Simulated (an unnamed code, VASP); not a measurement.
# RhCl3 (RhCl3 monolayer (from C2/m)) in two plane-wave programs

One calculation is typed for both programs; each brings its own data sets and cutoff. How far apart do they land? The structure shown is the end of the unnamed-code relaxation below.

Program: the unnamed code. Level of theory: plane waves, with VASP 6.6.1 beside it; single point at PBEsol and single point at HSE06. Results are calculated unless marked as measured.

**1. Set-up**

The cell holds 8 atoms: 2 Rh and 6 Cl. Cell: a = 5.958 Å, b = 5.958 Å, c = 28.788 Å, α = 90.0°, β = 90.0°, γ = 120.0°. Vacuum lies along c. The height across the vacuum is the one that the program set for its solve, not the one typed.

**2. The unnamed code: relaxation, PBEsol**

The unnamed code runs on its default PAW (the set named soft_2) files.

This run makes the geometry at which the two programs are then compared.

Contents of input.yaml:

```yaml
crystal:
  lattice:
    - [5.947531, 0.0, 0.0]
    - [-2.971296, 5.152138, 0.0]
    - [0.0, 0.0, 26.49423]
  atoms:
    - { symbol: Rh, position: [0.6799902, 0.0139902, 0.5] }
    - { symbol: Rh, position: [0.0139902, 0.6799902, 0.5] }
    - { symbol: Cl, position: [0.0, 1.0, 0.5470712] }
    - { symbol: Cl, position: [0.349, 0.699, 0.5470712] }
    - { symbol: Cl, position: [0.699, 0.349, 0.5470712] }
    - { symbol: Cl, position: [0.6939803, 0.6939803, 0.4529288] }
    - { symbol: Cl, position: [0.9949803, 0.3449803, 0.4529288] }
    - { symbol: Cl, position: [0.3449803, 0.9949803, 0.4529288] }
  periodic: [true, true, false]
basis:
  ecutwfc: 420
  xc_grid: 2
hamiltonian:
  xc: pbesol
kpoints:
  mp_grid: { grid: [7, 7, 1] }
scf:
  occupations: { method: fermi_dirac, width: 0.02 }
  max_iter: 60
relax:
  f_tol: 0.005
  max_steps: 60
  cell: {}
output:
  forces: true
checkpoint:
  write: "../cell.run"
  compress: false
  write_wavefunctions: false
  write_every: 100000
```

On the command line:

```
> dft run input.yaml --threads 4 --pin off --max-ram 10362MiB --backend cpu --events-out ev --progress --plain --runs-dir out
```

Numbers of over 12 decimals in the logs are rounded to 6 here.

The program printed:

```text
Warning: crystal.periodic: the lattice vector that does not repeat stood 0.000° off the slab's normal, 26.494 Å along it as the deck builds it. The run solves the slab on a vector along the normal, 28.788 Å long, with every atom where it was (on the deck's vector they left 24.00 Å outside them, and the widest stretch free of ions among them is 1.25 Å). A fractional position that the run reports is one of the run's ce [...]
crystal.periodic: the lattice vector that does not repeat stood 0.000° off the slab's normal, 26.494 Å along it as the deck builds it. The run solves the slab on a vector along the normal, 28.788 Å long, with every atom where it was (on the deck's vector they left 24.00 Å outside them, and the widest stretch free of ions among them is 1.25 Å). A fractional position that the run reports is one of the run's cell, which [...]
Engine: dft, aarch64-unknown-linux-gnu
Pseudopotentials: kind: paw
Pseudopotential: Rh, paw, valence charge 17, recommended cutoff 420 eV (normal), Rh.paw
Pseudopotential: Cl, paw, valence charge 7, recommended cutoff 420 eV (normal), Cl.paw
Functional definition: PBEsol
  exchange = pbesol_x
  correlation = pbesol_c
Crystal: 8 atoms, lattice volume = 882.150 Å³
Basis set: ecut = 420 eV, 17177 PW (Γ), exchange–correlation on 80×80×400 points (8 copies of the dense FFT grid, shifted against one another)
Bands: 46, of which v1, the nominal top of the filled ones, is band 38 counted from 1 (37 counted from 0)
Symmetry: 4 space group operations
Space group: C2/m (ITA 12), of the structure as read, at distance tolerance 9.6e-5 Å
k-points: 16 of 49
Non-local potential: Rh, projectors of the file, l = 0: 3, l = 1: 2, l = 2: 2, l = 3: 1
Non-local potential: Cl, projectors of the file, l = 0: 2, l = 1: 2, l = 2: 2
PAW form: soft (Blöchl's): semilocal exchange-correlation on the pseudo side does not see the compensation charge
PAW frozen core: Rh, regenerated for the run's functional, and the local potential with it (the file was generated under x = pbe(κ = 0.804, μ = 0.219515), c = pbe(β = 0.066725))
[...]
relax step   2: F+E_penalty+E_count = -19047.57394311 eV  Δ(F+E_penalty+E_count) = -6.051e-2 eV  max|allowed force component| = 5.633e-2 eV/Å  Δτ_max = 0.0624 Å  P = +0.131 N/m  Ω = 881.675 Å³  energy of the carried Pulay correction = +1.503e-5 eV  fix = [c, alpha, beta]  reactions: c +0.000 N/m; alpha +0.000, beta +0.000 N/m/rad  (7 SCF iters, dr2 threshold 8.00e-7 eV, accepted)
[...]
relax step   3: F+E_penalty+E_count = -19047.57614577 eV  Δ(F+E_penalty+E_count) = -2.203e-3 eV  max|allowed force component| = 1.434e-2 eV/Å  Δτ_max = 0.0132 Å  P = +0.046 N/m  Ω = 883.484 Å³  energy of the carried Pulay correction = -4.212e-5 eV  fix = [c, alpha, beta]  reactions: c +0.000 N/m; alpha +0.000, beta +0.000 N/m/rad  (6 SCF iters, dr2 threshold 1.98e-7 eV, accepted)
[...]
relax step   4: F+E_penalty+E_count = -19047.57629375 eV  Δ(F+E_penalty+E_count) = -1.480e-4 eV  max|allowed force component| = 3.352e-3 eV/Å  Δτ_max = 0.0039 Å  P = +0.015 N/m  Ω = 885.148 Å³  energy of the carried Pulay correction = -9.459e-5 eV  fix = [c, alpha, beta]  reactions: c +0.000 N/m; alpha +0.000, beta +0.000 N/m/rad  (6 SCF iters, dr2 threshold 1.29e-8 eV, accepted)
[...]
relax step   5: F+E_penalty+E_count = -19047.57638039 eV  Δ(F+E_penalty+E_count) = -8.664e-5 eV  max|allowed force component| = 3.339e-3 eV/Å  Δτ_max = 0.0000 Å  P = +0.014 N/m  Ω = 885.148 Å³  fix = [c, alpha, beta]  reactions: c +0.000 N/m; alpha +0.000, beta +0.000 N/m/rad  stress off target by 1.69e-2 N/m on what of the cell is left free  SCF on the basis re-selected at this cell (its energy is not comparable with the rows above)  (6 SCF iters)
basis re-selected at this cell: Δ(F+E_penalty+E_count) = -8.664e-5 eV, ΔP = -0.000 N/m vs the last step (what re-selecting the basis moved, of the pressure what is left beyond the Pulay correction that the steps carried, after the strain that the cell walked since its last selection, with what the two solves' SCF thresholds leave and, on support functions, any second-order correction that the steps lacked; it is no m [...]
SCF converged after 6 iterations
Free energy (F): -19047.576380 eV
Harris-Foulkes:  -19047.576380 eV  (|F-HF|=9.51e-9)
Internal energy: -19047.576380 eV  (E = F + TS)
E sigma→0 (E₀):  -19047.576380 eV
Fermi energy:    -5.618252 eV
--- Per-component energies (eV) ---
  E_band       = -1676.422496
  E_kinetic    = 2109.957529
  E_local      = -108336.110559  (includes V_loc(G=0)·N_el)
  E_nonlocal   = 888.409706
  E_hartree    = 52733.985311
  E_xc         = -1072.824465
  E_vxc        = -1278.556546  (∫ρ·V_xc dr)
  E_paw        = -10899.027535  (= ΣΔE_a)
  E_vpaw       = -528.097137  (= ΣTr[D̂ρ^β])
  E_aug_tail   = 0.002139  (compensation charges beyond the density's cutoff)
  E_ewald      = 45527.008502
  E_core_change = 1.022992  (= ΣΔE_core)
  E_smearing   = -0.000000  (= −TS)
  E_closure    = 0.000000  (closes the sum)
  Σ components = -19047.576380   (vs F -19047.576380, Δ=0.00e0)
--- Forces (eV/Å), atoms counted from 1 ---
  atom   1  Rh     0.00177056    -0.00102280     0.00000000
  atom   2  Rh    -0.00177056     0.00102280     0.00000000
  atom   3  Cl    -0.00067144    -0.00116233     0.00333885
  atom   4  Cl    -0.00066058    -0.00230754     0.00229865
  atom   5  Cl    -0.00166893    -0.00172505     0.00229865
  atom   6  Cl     0.00067144     0.00116233    -0.00333885
  atom   7  Cl     0.00166893     0.00172505    -0.00229865
  atom   8  Cl     0.00066058     0.00230754    -0.00229865
  max |Σ_I F_I| component: 0.00e0 eV/Å
--- 2D stress c σ (N/m, compression-positive) ---
        0.012989       0.002282       0.000000
        0.002282       0.015621      -0.000000
        0.000000      -0.000000       0.000000
  P = ½ c Tr σ = 0.0143 N/m
--- Relaxed structure (4 steps of the walk, 4 accepted, 1 SCFs on fresh bases) ---
  F+E_penalty+E_count = -19047.57638039 eV   max|allowed force component| = 3.339e-3 eV/Å   (the final SCF, on the basis selected at the relaxed cell)
  cell:  # Å, volume = 885.1477 Å³
    - [5.958361, -0.00127259, 0]
    - [-2.977809, 5.160884, 0]
    - [0, 0, 28.788461]
  atoms:
    - { symbol: Rh, position: [0.680309, 0.013671, 0.460154] }
    - { symbol: Rh, position: [0.013671, 0.680309, 0.460154] }
    - { symbol: Cl, position: [-0.00450759, 0.995492, 0.505032] }
    - { symbol: Cl, position: [0.347055, 0.698751, 0.505066] }
    - { symbol: Cl, position: [0.698751, 0.347055, 0.505066] }
    - { symbol: Cl, position: [0.698488, 0.698488, 0.415275] }
    - { symbol: Cl, position: [0.995229, 0.346926, 0.415242] }
    - { symbol: Cl, position: [0.346926, 0.995229, 0.415242] }
```

It took 59 s on 4 threads of Arm Neoverse V1, shared host; peak memory 1.6 GiB.

The column dr2 measures how far the density is from self-consistency, as an energy; F and HF (Harris–Foulkes) agree once it is small.

**3. VASP: single point, PBEsol**

The same cell, functional, mesh and smearing now go to VASP, with its own data sets and cutoff.

Lines of VASP's logs that name or quote its potential files are left out.

Contents of INCAR:

```
SYSTEM = RhCl3
PREC = Accurate
ENCUT = 400
EDIFF = 1E-06
NELM = 100
ISMEAR = -1
SIGMA = 0.02
LREAL = .FALSE.
ALGO = Normal
GGA = PS
NBANDS = 44
LASPH = .TRUE.
LORBIT = 11
LWAVE = .FALSE.
LCHARG = .FALSE.
KPAR = 4
NCORE = 2
ISIF = 0
LDIPOL = .TRUE.
IDIPOL = 3
DIPOL = 0.5 0.5 0.46
LVHAR = .TRUE.
```

Contents of POSCAR:

```
RhCl3
1.0
    5.9583606845     -0.0012725926      0.0000000000
   -2.9778087480      5.1608835219      0.0000000000
    0.0000000000      0.0000000000     28.7884607967
Rh Cl
2 6
Direct
    0.6803093198      0.0136710052      0.4601536391
    0.0136710052      0.6803093198      0.4601536391
    0.9954924103      0.9954924103      0.5050323701
    0.3470546272      0.6987509673      0.5050655750
    0.6987509673      0.3470546272      0.5050655750
    0.6984879147      0.6984879147      0.4152749081
    0.9952293577      0.3469256978      0.4152417032
    0.3469256978      0.9952293577      0.4152417032
```

Contents of KPOINTS:

```
Automatic mesh
0
Gamma
7 7 1
0 0 0
```

PAW data sets: Rh_pv and Cl (PBE family, release 64).

On the command line:

```
> mpirun -np 8 vasp_std
```

The program printed:

```text
[banner, memory and clock lines left out]
running    8 mpi-ranks, on    1 nodes
 distrk:  each k-point on    2 cores,    4 groups
 distr:  one band on    2 cores,    1 groups

 POSCAR found type information on POSCAR RhCl
 POSCAR found :  2 types and       8 ions
|                                                                             |
|               ----> ADVICE to this user running VASP <----                  |
|                                                                             |
|     You enforced a specific xc type in the INCAR file but a different       |
|     [... a line on the potential file left out ...]
|     I HOPE YOU KNOW WHAT YOU ARE DOING!                                     |
|                                                                             |

 LDA part: xc-table for (Slater+PW92), standard interpolation
 POSCAR, INCAR and KPOINTS ok, starting setup
 FFT: planning ... GRIDC
 FFT: planning ... GRID_SOFT
 FFT: planning ... GRID
 WAVECAR not read
 entering main loop
       N       E                     dE             d eps       ncg     rms          rms(c)
DAV:   1     0.608812244143E+03    0.60881E+03   -0.26911E+04  1696   0.982E+02
DAV:   2     0.720430139537E+02   -0.53677E+03   -0.52079E+03  2124   0.232E+02
DAV:   3    -0.324825371890E+02   -0.10453E+03   -0.10390E+03  1744   0.102E+02
DAV:   4    -0.354960885923E+02   -0.30136E+01   -0.29922E+01  1612   0.215E+01
DAV:   5    -0.355660207350E+02   -0.69932E-01   -0.69902E-01  1744   0.333E+00    0.246E+01
DAV:   6    -0.340397999716E+02    0.15262E+01   -0.11733E+01  1512   0.253E+01    0.134E+01
DAV:   7    -0.338684894173E+02    0.17131E+00   -0.54763E+00  1464   0.223E+01    0.785E+00
DAV:   8    -0.335423253399E+02    0.32616E+00   -0.75418E-01  1468   0.705E+00    0.148E+00
DAV:   9    -0.335231171804E+02    0.19208E-01   -0.13499E-01  1512   0.235E+00    0.633E-01
DAV:  10    -0.335245535078E+02   -0.14363E-02   -0.11303E-02  1488   0.601E-01    0.309E-01
DAV:  11    -0.335245353542E+02    0.18154E-04   -0.16981E-03  1616   0.286E-01    0.136E-01
DAV:  12    -0.335244322834E+02    0.10307E-03   -0.47154E-04  1500   0.157E-01    0.587E-02
DAV:  13    -0.335244646226E+02   -0.32339E-04   -0.94603E-05  1588   0.375E-02    0.279E-02
DAV:  14    -0.335245625130E+02   -0.97890E-04   -0.53496E-05  1568   0.337E-02    0.107E-02
DAV:  15    -0.335246473472E+02   -0.84834E-04   -0.77258E-06  1472   0.996E-03    0.135E-02
DAV:  16    -0.335248105289E+02   -0.16318E-03   -0.23109E-05  1520   0.137E-02    0.107E-02
DAV:  17    -0.335248486869E+02   -0.38158E-04   -0.18620E-06  1212   0.466E-03    0.596E-03
DAV:  18    -0.335248983292E+02   -0.49642E-04   -0.26427E-06  1164   0.699E-03    0.641E-03
DAV:  19    -0.335249056802E+02   -0.73509E-05   -0.17274E-07   852   0.234E-03    0.498E-03
DAV:  20    -0.335249179529E+02   -0.12273E-04   -0.43912E-07   860   0.368E-03    0.123E-03
DAV:  21    -0.335249226999E+02   -0.47470E-05   -0.98456E-08   852   0.156E-03    0.670E-04
DAV:  22    -0.335249275654E+02   -0.48655E-05   -0.13900E-07   932   0.112E-03    0.741E-04
DAV:  23    -0.335249305489E+02   -0.29835E-05   -0.40959E-08   820   0.605E-04    0.830E-04
DAV:  24    -0.335249314931E+02   -0.94418E-06   -0.19457E-08   824   0.471E-04
   1 F= -.33524931E+02 E0= -.33524931E+02  d E =-.130662E-13
```

OUTCAR, selected parts (step 3):

```text
ion  position               nearest neighbor table
   1  0.680  0.014  0.460-   4 2.33   7 2.33   3 2.33   6 2.33   8 2.33   5 2.33
   2  0.014  0.680  0.460-   8 2.33   5 2.33   6 2.33   3 2.33   4 2.33   7 2.33
   3  0.995  0.995  0.505-   1 2.33   2 2.33
   4  0.347  0.699  0.505-   1 2.33   2 2.33
   5  0.699  0.347  0.505-   2 2.33   1 2.33
   6  0.698  0.698  0.415-   2 2.33   1 2.33
   7  0.995  0.347  0.415-   1 2.33   2 2.33
   8  0.347  0.995  0.415-   2 2.33   1 2.33

  LATTYP: Found a base centered orthorhombic cell.
 ALAT       =     5.9586302778
 B/A-ratio  =     1.7319463725
 C/A-ratio  =     4.8313890029

 Subroutine GETGRP returns: Found  4 space group operations
 (whereof  2 operations were pure point group operations)

The static configuration has the point symmetry C_1h.
 The point group associated with its full space group is C_2h.

 Found     16 irreducible k-points:

   k-points           NKPTS =     16   k-points in BZ     NKDIM =     16   number of bands    NBANDS=     44

   dimension x,y,z NGX =    40 NGY =   40 NGZ =  192
   dimension x,y,z NGXF=    80 NGYF=   80 NGZF=  384

   ENCUT  =  400.0 eV  29.40 Ry    5.42 a.u.   9.72  9.72 46.95*2*pi/ulx,y,z

   NELECT =      72.0000    total number of electrons

 k-points in reciprocal lattice and weights: Automatic mesh
   0.00000000  0.00000000  0.00000000       0.020
   0.14285714  0.00000000  0.00000000       0.082
   0.28571429  0.00000000  0.00000000       0.082
   0.42857143 -0.00000000  0.00000000       0.082
   0.14285714  0.14285714  0.00000000       0.041
   0.28571429  0.14285714  0.00000000       0.082
   0.42857143  0.14285714  0.00000000       0.082
  -0.42857143  0.14285714  0.00000000       0.082
  -0.28571429  0.14285714  0.00000000       0.082
[...]
0.42857143  0.42857143  0.00000000       0.041
  -0.42857143  0.42857143  0.00000000       0.041

 dipolmoment           0.000000      0.000000      0.000010 electrons x Angstroem

 average (electrostatic) potential at core
       1 -86.6060       2 -86.6060       3-100.1233       4-100.1235       5-100.1235
       6-100.1233       7-100.1235       8-100.1235

 E-fermi :  -4.0366

 k-point     1 :       0.0000    0.0000    0.0000
  band No.  band energies     occupation
    ...
     32      -5.3317      2.00000
     33      -5.3311      2.00000
     34      -5.0739      2.00000
     35      -4.8468      2.00000
     36      -4.8465      2.00000
     37      -2.8385      0.00000
     38      -2.8369      0.00000
     39      -2.5009      0.00000
     40      -2.4999      0.00000
     41       1.0035      0.00000
    ...

 k-point     2 :       0.1429    0.0000    0.0000
  band No.  band energies     occupation
    ...
     32      -5.2825      2.00000
     33      -5.2424      2.00000
     34      -4.9996      2.00000
     35      -4.8666      2.00000
     36      -4.8187      2.00000
     37      -2.8400      0.00000
     38      -2.8186      0.00000
     39      -2.6149      0.00000
     40      -2.5226      0.00000
     41       1.1863      0.00000
    ...

 k-point     3 :       0.2857    0.0000    0.0000
  band No.  band energies     occupation
    ...
     32      -5.2759      2.00000
     33      -5.2185      2.00000
     34      -4.9292      2.00000
     35      -4.8549      2.00000
     36      -4.7185      2.00000
     37      -2.8334      0.00000
     38      -2.7983      0.00000
     39      -2.7476      0.00000
     40      -2.5918      0.00000
     41       1.6538      0.00000
    ...

  energy-cutoff  :      400.00
  volume of cell :      885.15
      direct lattice vectors                 reciprocal lattice vectors
     5.958360684 -0.001272593  0.000000000     0.167852083  0.096849967  0.000000000
    -2.977808748  5.160883522  0.000000000     0.000041390  0.193789154  0.000000000
     0.000000000  0.000000000 28.788460797     0.000000000  0.000000000  0.034736140

 POSITION                                       TOTAL-FORCE (eV/Angst)
 -----------------------------------------------------------------------------------
      4.01282      0.06969     13.24711         0.001353     -0.000782     -0.000000
     -1.94437      3.51098     13.24711        -0.001353      0.000782     -0.000000
      2.96712      5.13635     14.53910        -0.005262     -0.009109     -0.011467
     -0.01287      3.60573     14.54006        -0.005238      0.005364     -0.012535
      3.12995      1.79022     14.54006         0.007263     -0.001857     -0.012535
      2.08188      3.60393     11.95513         0.005262      0.009109      0.011467
      4.89686      1.78918     11.95417        -0.007263      0.001857      0.012535
     -0.89649      5.13582     11.95417         0.005238     -0.005364      0.012535
 -----------------------------------------------------------------------------------
    total drift:                               -0.000007     -0.000012      0.000072

  FREE ENERGIE OF THE ION-ELECTRON SYSTEM (eV)
  ---------------------------------------------------
  free  energy   TOTEN  =       -33.5249314931 eV

  energy  without entropy=      -33.5249314931  energy(sigma->0) =      -33.52493149

 vacuum level on the upper side and lower side of the slab         1.826         1.826

 total charge
# of ion       s       p       d       tot
------------------------------------------
    1        0.332   6.308   7.098  13.738
    2        0.332   6.308   7.098  13.738
    3        1.595   3.440   0.000   5.036
    4        1.595   3.440   0.000   5.036
    5        1.595   3.440   0.000   5.036
    6        1.595   3.440   0.000   5.036
    7        1.595   3.440   0.000   5.036
    8        1.595   3.440   0.000   5.036
--------------------------------------------------
tot         10.236  33.259  14.196  57.690

[... 3 further parts left out ...]
```

This run has no spin polarisation, so a moment on Rh, if there is one, isn't seen.

**4. Side by side**

Known differences besides the potentials themselves: the unnamed code cuts the interaction across the vacuum, VASP repeats the sheet with a dipole correction; the data sets hold 76 valence electrons in the unnamed code (default PAW (the set named soft_2) files) and 72 in VASP; the cutoff is 420 eV in the unnamed code and 400 eV in VASP; the unnamed code makes its cores anew for this functional, VASP keeps those of its PBE data sets. Total energies have different zeros and are not compared.

The two programs side by side:

```csv
quantity,unnamed code,VASP,difference
gap on the k mesh (eV),1.767,1.770,-0.003
```

At this near-relaxed geometry the largest component of a force difference is 15 meV/Å. A gap on the mesh is an upper bound, since the band edges may lie between its points.

(Continued in part 2 of 2.)

[Lines on the potential files, build, host, timing and source positions are cut from VASP's logs without a mark.]

[Logs are printed without paths, hosts, clocks, repeated set-up lines and the standing remarks that a program may print on its own settings, such as how far it seeks lower states.]

[Hosts, paths, dates, database ids (printed as entryN), source tags and the programs' standing remarks are cut or masked in the printed files.]
